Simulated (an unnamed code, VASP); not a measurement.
# Si2W in two plane-wave programs, part 2 of 2

One calculation is typed for both programs; each brings its own data sets. How far apart do they land? The cell is taken from a series of runs on this material, whose earlier steps may have relaxed, scaled, displaced or heated it; both programs get it as it stands.

VASP 6.6.1 and the unnamed code.

So far: Set-up; VASP: relaxation of cell and atoms, RPBE.

**3. The unnamed code: relaxation of cell and atoms, RPBE**

Level of this step: the unnamed code beside VASP: Kohn-Sham DFT, plane waves, RPBE (unnamed code).

The unnamed code runs on its default PAW (the set named soft_2) files.

The same cell, functional, mesh and smearing now go to the unnamed code, which takes its cutoff from its data sets.

input.yaml reads:

```yaml
crystal:
  lattice:
    - [4.6168523821, 0.0, 0.0]
    - [-2.3084261911, 3.9983114484, 0.0]
    - [0.0, 0.0, 6.653222]
  atoms:
    - { symbol: Si, position: [0.836374, 0.672748, 0.5] }
    - { symbol: Si, position: [0.163626, 0.836374, 0.83333333] }
    - { symbol: Si, position: [0.672748, 0.836374, 0.16666667] }
    - { symbol: Si, position: [0.163626, 0.327252, 0.5] }
    - { symbol: Si, position: [0.836374, 0.163626, 0.83333333] }
    - { symbol: Si, position: [0.327252, 0.163626, 0.16666667] }
    - { symbol: W, position: [0.0, 0.5, 0.16666667] }
    - { symbol: W, position: [0.5, 0.5, 0.83333333] }
    - { symbol: W, position: [0.5, 0.0, 0.5] }
kpoints:
  mp_grid: { grid: [9, 9, 6] }
hamiltonian:
  xc: rpbe
scf:
  occupations: { method: gaussian, width: 0.1 }
output:
  forces: true
  stress: true
  eigenvalues: true
  write_density: true
  write_potential: true
  elf: true
  volumetric_format: npy
relax:
  adjacent_minimum: "off"
  f_tol: 0.005
  max_steps: 60
  cell: { stress_tol: 0.03 }
```

Run with:

```
$ dft run input.yaml --threads 4 --pin off --max-ram 16384MiB --backend cpu --events-out ev --progress --plain --runs-dir out
```

Numbers of over 12 decimals in the logs are rounded to 6 here.

What it wrote:

```text
Engine: dft, aarch64-unknown-linux-gnu
Pseudopotentials: kind: paw
Pseudopotential: Si, paw, valence charge 4, recommended cutoff 420 eV (normal), Si.paw
Pseudopotential: W, paw, valence charge 14, recommended cutoff 420 eV (normal), W.paw
Functional definition: RPBE
  parameter kappa = 0.804
  parameter beta = 0.066725
  exchange = rpbe_x(kappa = kappa, mu = beta*pi^2/3)
  correlation = pbe_c(beta = beta)
Crystal: 9 atoms, lattice volume = 122.816 Å³
Basis set: ecut = 420 eV, 2405 PW (Γ), exchange–correlation on 64×64×90 points (8 copies of the dense FFT grid, shifted against one another)
Bands: 42, of which v1, the nominal top of the filled ones, is band 33 counted from 1 (32 counted from 0)
Symmetry: 12 space group operations
Space group: P6222 (ITA 180), of the structure as read, at distance tolerance 5.0e-5 Å
k-points: 48 of 486 (time reversal used)
Non-local potential: Si, projectors of the file, l = 0: 2, l = 1: 2, l = 2: 2
Non-local potential: W, projectors of the file, l = 0: 3, l = 1: 2, l = 2: 2, l = 3: 1
PAW form: soft (Blöchl's): semilocal exchange-correlation on the pseudo side does not see the compensation charge
PAW frozen core: Si, regenerated for the run's functional, and the local potential with it (the file was generated under x = pbe(κ = 0.804, μ = 0.219515), c = pbe(β = 0.066725))
PAW frozen core: W, regenerated for the run's functional, and the local potential with it (the file was generated under x = pbe(κ = 0.804, μ = 0.219515), c = pbe(β = 0.066725))
PAW one-centre angular grid: Si, 110 points (default); XC on 64 Gauss nodes
PAW one-centre angular grid: W, 590 points (default); XC on 64 Gauss nodes
Initial density: superposition of atomic densities (neutral atoms: chi_scale 0, normalization atom), corrected by the library's trained network
Initial wavefunctions: pseudopotential atomic-orbital guess
Functional: x = rpbe, c = pbe(β = 0.066725)
SCF iter   1: F=—  HF=-35028.236467 eV  |F-HF|=—  |Δ(HF+E_count)|=         —  Δρ=8.59e-3  dr2=1.05e-1  ethr=1.77e-3  ⟨swp⟩=6.9  Hψ=9190  notcnv=0
preconditioner: auto → Resta (q_TF=auto, 2.460 Å⁻¹)  ε∞=9.4  [insulator: Δε(μ)=0.179 eV  Ē_g=7.485 eV  σ=0.100 eV  W_gap=0.79  n_scr=34 (ndim 8)  ℏωp=21.7 eV  f_vac=0.000  D(μ)=0.14/eV (n_scr^D=0)  ε∞_Penn≈9.4]
SCF iter   2: F=—  HF=-35028.220897 eV  |F-HF|=—  |Δ(HF+E_count)|=   1.56e-2  Δρ=4.21e-3  dr2=1.84e-2  ethr=1.59e-4  ⟨swp⟩=1.5  Hψ=2427  notcnv=0  defer=1
SCF iter   3: F=—  HF=-35028.218641 eV  |F-HF|=—  |Δ(HF+E_count)|=   2.26e-3  Δρ=8.03e-4  dr2=4.82e-4  ethr=2.78e-5  ⟨swp⟩=2.0  Hψ=2540  notcnv=0  defer=1
SCF iter   4: F=—  HF=-35028.218597 eV  |F-HF|=—  |Δ(HF+E_count)|=   4.39e-5  Δρ=8.14e-5  dr2=5.95e-6  ethr=7.30e-7  ⟨swp⟩=2.9  Hψ=3535  notcnv=0  defer=1
SCF iter   5: F=—  HF=-35028.218513 eV  |F-HF|=—  |Δ(HF+E_count)|=   8.38e-5  Δρ=1.18e-5  dr2=1.27e-7  ethr=9.02e-9  ⟨swp⟩=2.1  Hψ=2893  notcnv=0  defer=1
SCF iter   6: F=-35028.218513 eV  HF=-35028.218513 eV  |F-HF|=7.71e-10  |Δ(HF+E_count)|=   7.69e-9  Δρ=1.77e-6  dr2=3.42e-9  ethr=1.52e-10  ⟨swp⟩=15.1  Hψ=13789  notcnv=0
SCF 1 converged in 6 iterations: F = -35028.218513 eV  dr2 = 3.42e-9
  greatest PAW one-centre occupation: 0.999 electrons in one spin orbital (limit 2), on the W atom at site 8 (counted from 0), in its partial waves of l = 0
relax step   1: F+E_penalty+E_count = -35028.21851297 eV  Δ(F+E_penalty+E_count) = +0.000e0 eV  max|allowed force component| = 6.381e-3 eV/Å  Δτ_max = 0.0000 Å  P = +2.220 GPa  Ω = 122.816 Å³  (6 SCF iters, dr2 threshold 1.00e-7 eV, accepted)
[...]
relax step   4: F+E_penalty+E_count = -35028.22674136 eV  Δ(F+E_penalty+E_count) = -6.009e-6 eV  max|allowed force component| = 7.345e-4 eV/Å  Δτ_max = 0.0002 Å  P = +0.002 GPa  Ω = 124.068 Å³  energy of the carried Pulay correction = -3.797e-4 eV  (6 SCF iters, accepted)
[...]
relax step   5: F+E_penalty+E_count = -35028.22713184 eV  Δ(F+E_penalty+E_count) = -3.905e-4 eV  max|allowed force component| = 7.538e-4 eV/Å  Δτ_max = 0.0000 Å  P = +0.004 GPa  Ω = 124.068 Å³  stress off target by 8.70e-3 GPa  SCF on the basis re-selected at this cell (its energy is not comparable with the rows above)  (6 SCF iters)
basis re-selected at this cell: Δ(F+E_penalty+E_count) = -3.905e-4 eV, ΔP = +0.002 GPa vs the last step (what re-selecting the basis moved, of the pressure what is left beyond the Pulay correction that the steps carried, after the strain that the cell walked since its last selection, with what the two solves' SCF thresholds leave and, on support functions, any second-order correction that the steps lacked; it is no m [...]
SCF converged after 6 iterations
Free energy (F): -35028.227132 eV
Harris-Foulkes:  -35028.227132 eV  (|F-HF|=7.28e-12)
Internal energy: -35028.226161 eV  (E = F + TS)
E sigma→0 (E₀):  -35028.226646 eV
Entropy (-TS):   -0.000971 eV (-0.108 meV/atom)
Fermi energy:    17.013072 eV
--- Per-component energies (eV) ---
  E_band       = -256.485481
  E_kinetic    = 1619.295123
  E_local      = -2873.095675  (includes V_loc(G=0)·N_el)
  E_nonlocal   = 145.261744
  E_hartree    = 1125.634329
  E_xc         = -1144.627856
  E_vxc        = -1011.571013  (∫ρ·V_xc dr)
  E_paw        = -28819.726837  (= ΣΔE_a)
  E_vpaw       = -387.644186  (= ΣTr[D̂ρ^β])
  E_aug_tail   = -0.000146  (compensation charges beyond the density's cutoff)
  E_ewald      = -5080.770222
  E_core_change = -0.196622  (= ΣΔE_core)
  E_smearing   = -0.000971  (= −TS)
  E_closure    = 0.000000  (closes the sum)
  Σ components = -35028.227132   (vs F -35028.227132, Δ=0.00e0)
--- Forces (eV/Å), atoms counted from 1 ---
  atom   1  Si     0.00000000    -0.00075379     0.00000000
  atom   2  Si     0.00065280    -0.00037690    -0.00000000
  atom   3  Si    -0.00065280    -0.00037690    -0.00000000
  atom   4  Si    -0.00000000     0.00075379    -0.00000000
  atom   5  Si    -0.00065280     0.00037690     0.00000000
  atom   6  Si     0.00065280     0.00037690     0.00000000
  atom   7  W     -0.00000000    -0.00000000    -0.00000000
  atom   8  W      0.00000000    -0.00000000     0.00000000
  atom   9  W     -0.00000000     0.00000000     0.00000000
  max |Σ_I F_I| component: 1.19e-16 eV/Å
--- Stress (GPa, compression-positive) ---
        0.008698      -0.000000      -0.000000
       -0.000000       0.008698      -0.000000
       -0.000000      -0.000000      -0.005868
  P = ⅓ Tr σ = 0.0038 GPa (0.038 kbar)
--- Band table (eV; the first three rows and the last of 48) ---
  k-point 0: bands = [... 29 lower, 13.6345, 13.9645, 14.4080, 16.0783, 19.1861, 19.1861, 19.2490, 19.2792, ... 5 higher]
  k-point 1: bands = [... 29 lower, 13.8020, 13.9718, 14.4509, 16.3704, 18.4077, 19.0991, 19.4214, 19.4958, ... 5 higher]
  k-point 2: bands = [... 29 lower, 14.2566, 14.4278, 15.0876, 16.7494, 18.3228, 18.9062, 19.2911, 19.3475, ... 5 higher]
  k-point 47: bands = [... 29 lower, 15.0807, 15.4463, 15.4463, 16.3785, 17.5327, 17.5327, 17.7898, 18.6742, ... 5 higher]
--- Relaxed structure (4 steps of the walk, 4 accepted, 1 SCFs on fresh bases) ---
  F+E_penalty+E_count = -35028.22713184 eV   max|allowed force component| = 7.538e-4 eV/Å   (the final SCF, on the basis selected at the relaxed cell)
  cell:  # Å, volume = 124.0683 Å³
    - [4.633582, 2.8972155850659085e-11, 2.6809227011334236e-19]
    - [-2.316791, 4.012800, 0]
    - [3.863405718721485e-19, 1.0351964422945378e-19, 6.672621]
  atoms:
    - { symbol: Si, position: [0.836389, 0.672779, 0.5] }
    - { symbol: Si, position: [0.163611, 0.836389, 0.833333] }
    - { symbol: Si, position: [0.672779, 0.836389, 0.166667] }
    - { symbol: Si, position: [0.163611, 0.327221, 0.5] }
    - { symbol: Si, position: [0.836389, 0.163611, 0.833333] }
    - { symbol: Si, position: [0.327221, 0.163611, 0.166667] }
    - { symbol: W, position: [5.549510505523892e-17, 0.5, 0.166667] }
    - { symbol: W, position: [0.5, 0.5, 0.833333] }
    - { symbol: W, position: [0.5, 0, 0.5] }
```

Run time: 35 s. Hardware: 4 threads of Arm Neoverse V2, shared host; peak memory 0.54 GiB.

The column dr2 measures how far the density is from self-consistency, as an energy; F and HF (Harris–Foulkes) agree once it is small.

**4. Comparison**

Known differences besides the potentials themselves: the data sets hold 66 valence electrons in the unnamed code (on its default PAW (the set named soft_2) files) and 42 in VASP; the cutoff is 420 eV in the unnamed code and 600 eV in VASP; the unnamed code makes its cores anew for this functional, VASP keeps those of its PBE data sets; the unnamed code adds a Pulay correction to the stress that steers its cell, VASP none. Total energies have different zeros and are not compared.

Compared:

| quantity | unnamed code | VASP | difference |
| --- | --- | --- | --- |
| volume (Å³) | 124.07 | 123.46 | +0.49 % |
| edge a after relaxation, in the typed setting (Å) | 4.634 | 4.625 | +0.19 % |
| edge c after relaxation, in the typed setting (Å) | 6.673 | 6.666 | +0.11 % |

**5. Results**

| Property | Result |
| --- | --- |
| difference in volume (relaxation of cell and atoms, RPBE) | 0.49 % |

What this shows: The difference in volume is 0.49 % (relaxation of cell and atoms, RPBE), within the 1.2 % picked in this series as the mark of a large difference, as far as the stopping tolerances let one tell. The data sets hold unlike numbers of valence electrons (66 in the unnamed code and 42 in VASP), so part of the differences may come from the potentials. 3 further pairs of this series are not shown here. How closely two codes agree says nothing of how well the functional describes the real material.

[Lines on the potential files, build, host, timing and source positions are cut from VASP's logs without a mark.]

[Logs are printed without paths, hosts, clocks, repeated set-up lines and the standing remarks that a program may print on its own settings, such as how far it seeks lower states.]

[Hosts, paths, dates, database ids (printed as entryN), source tags and the programs' standing remarks are cut or masked in the printed files.]

[VASP runs that did not converge can be left out without a line of their own.]
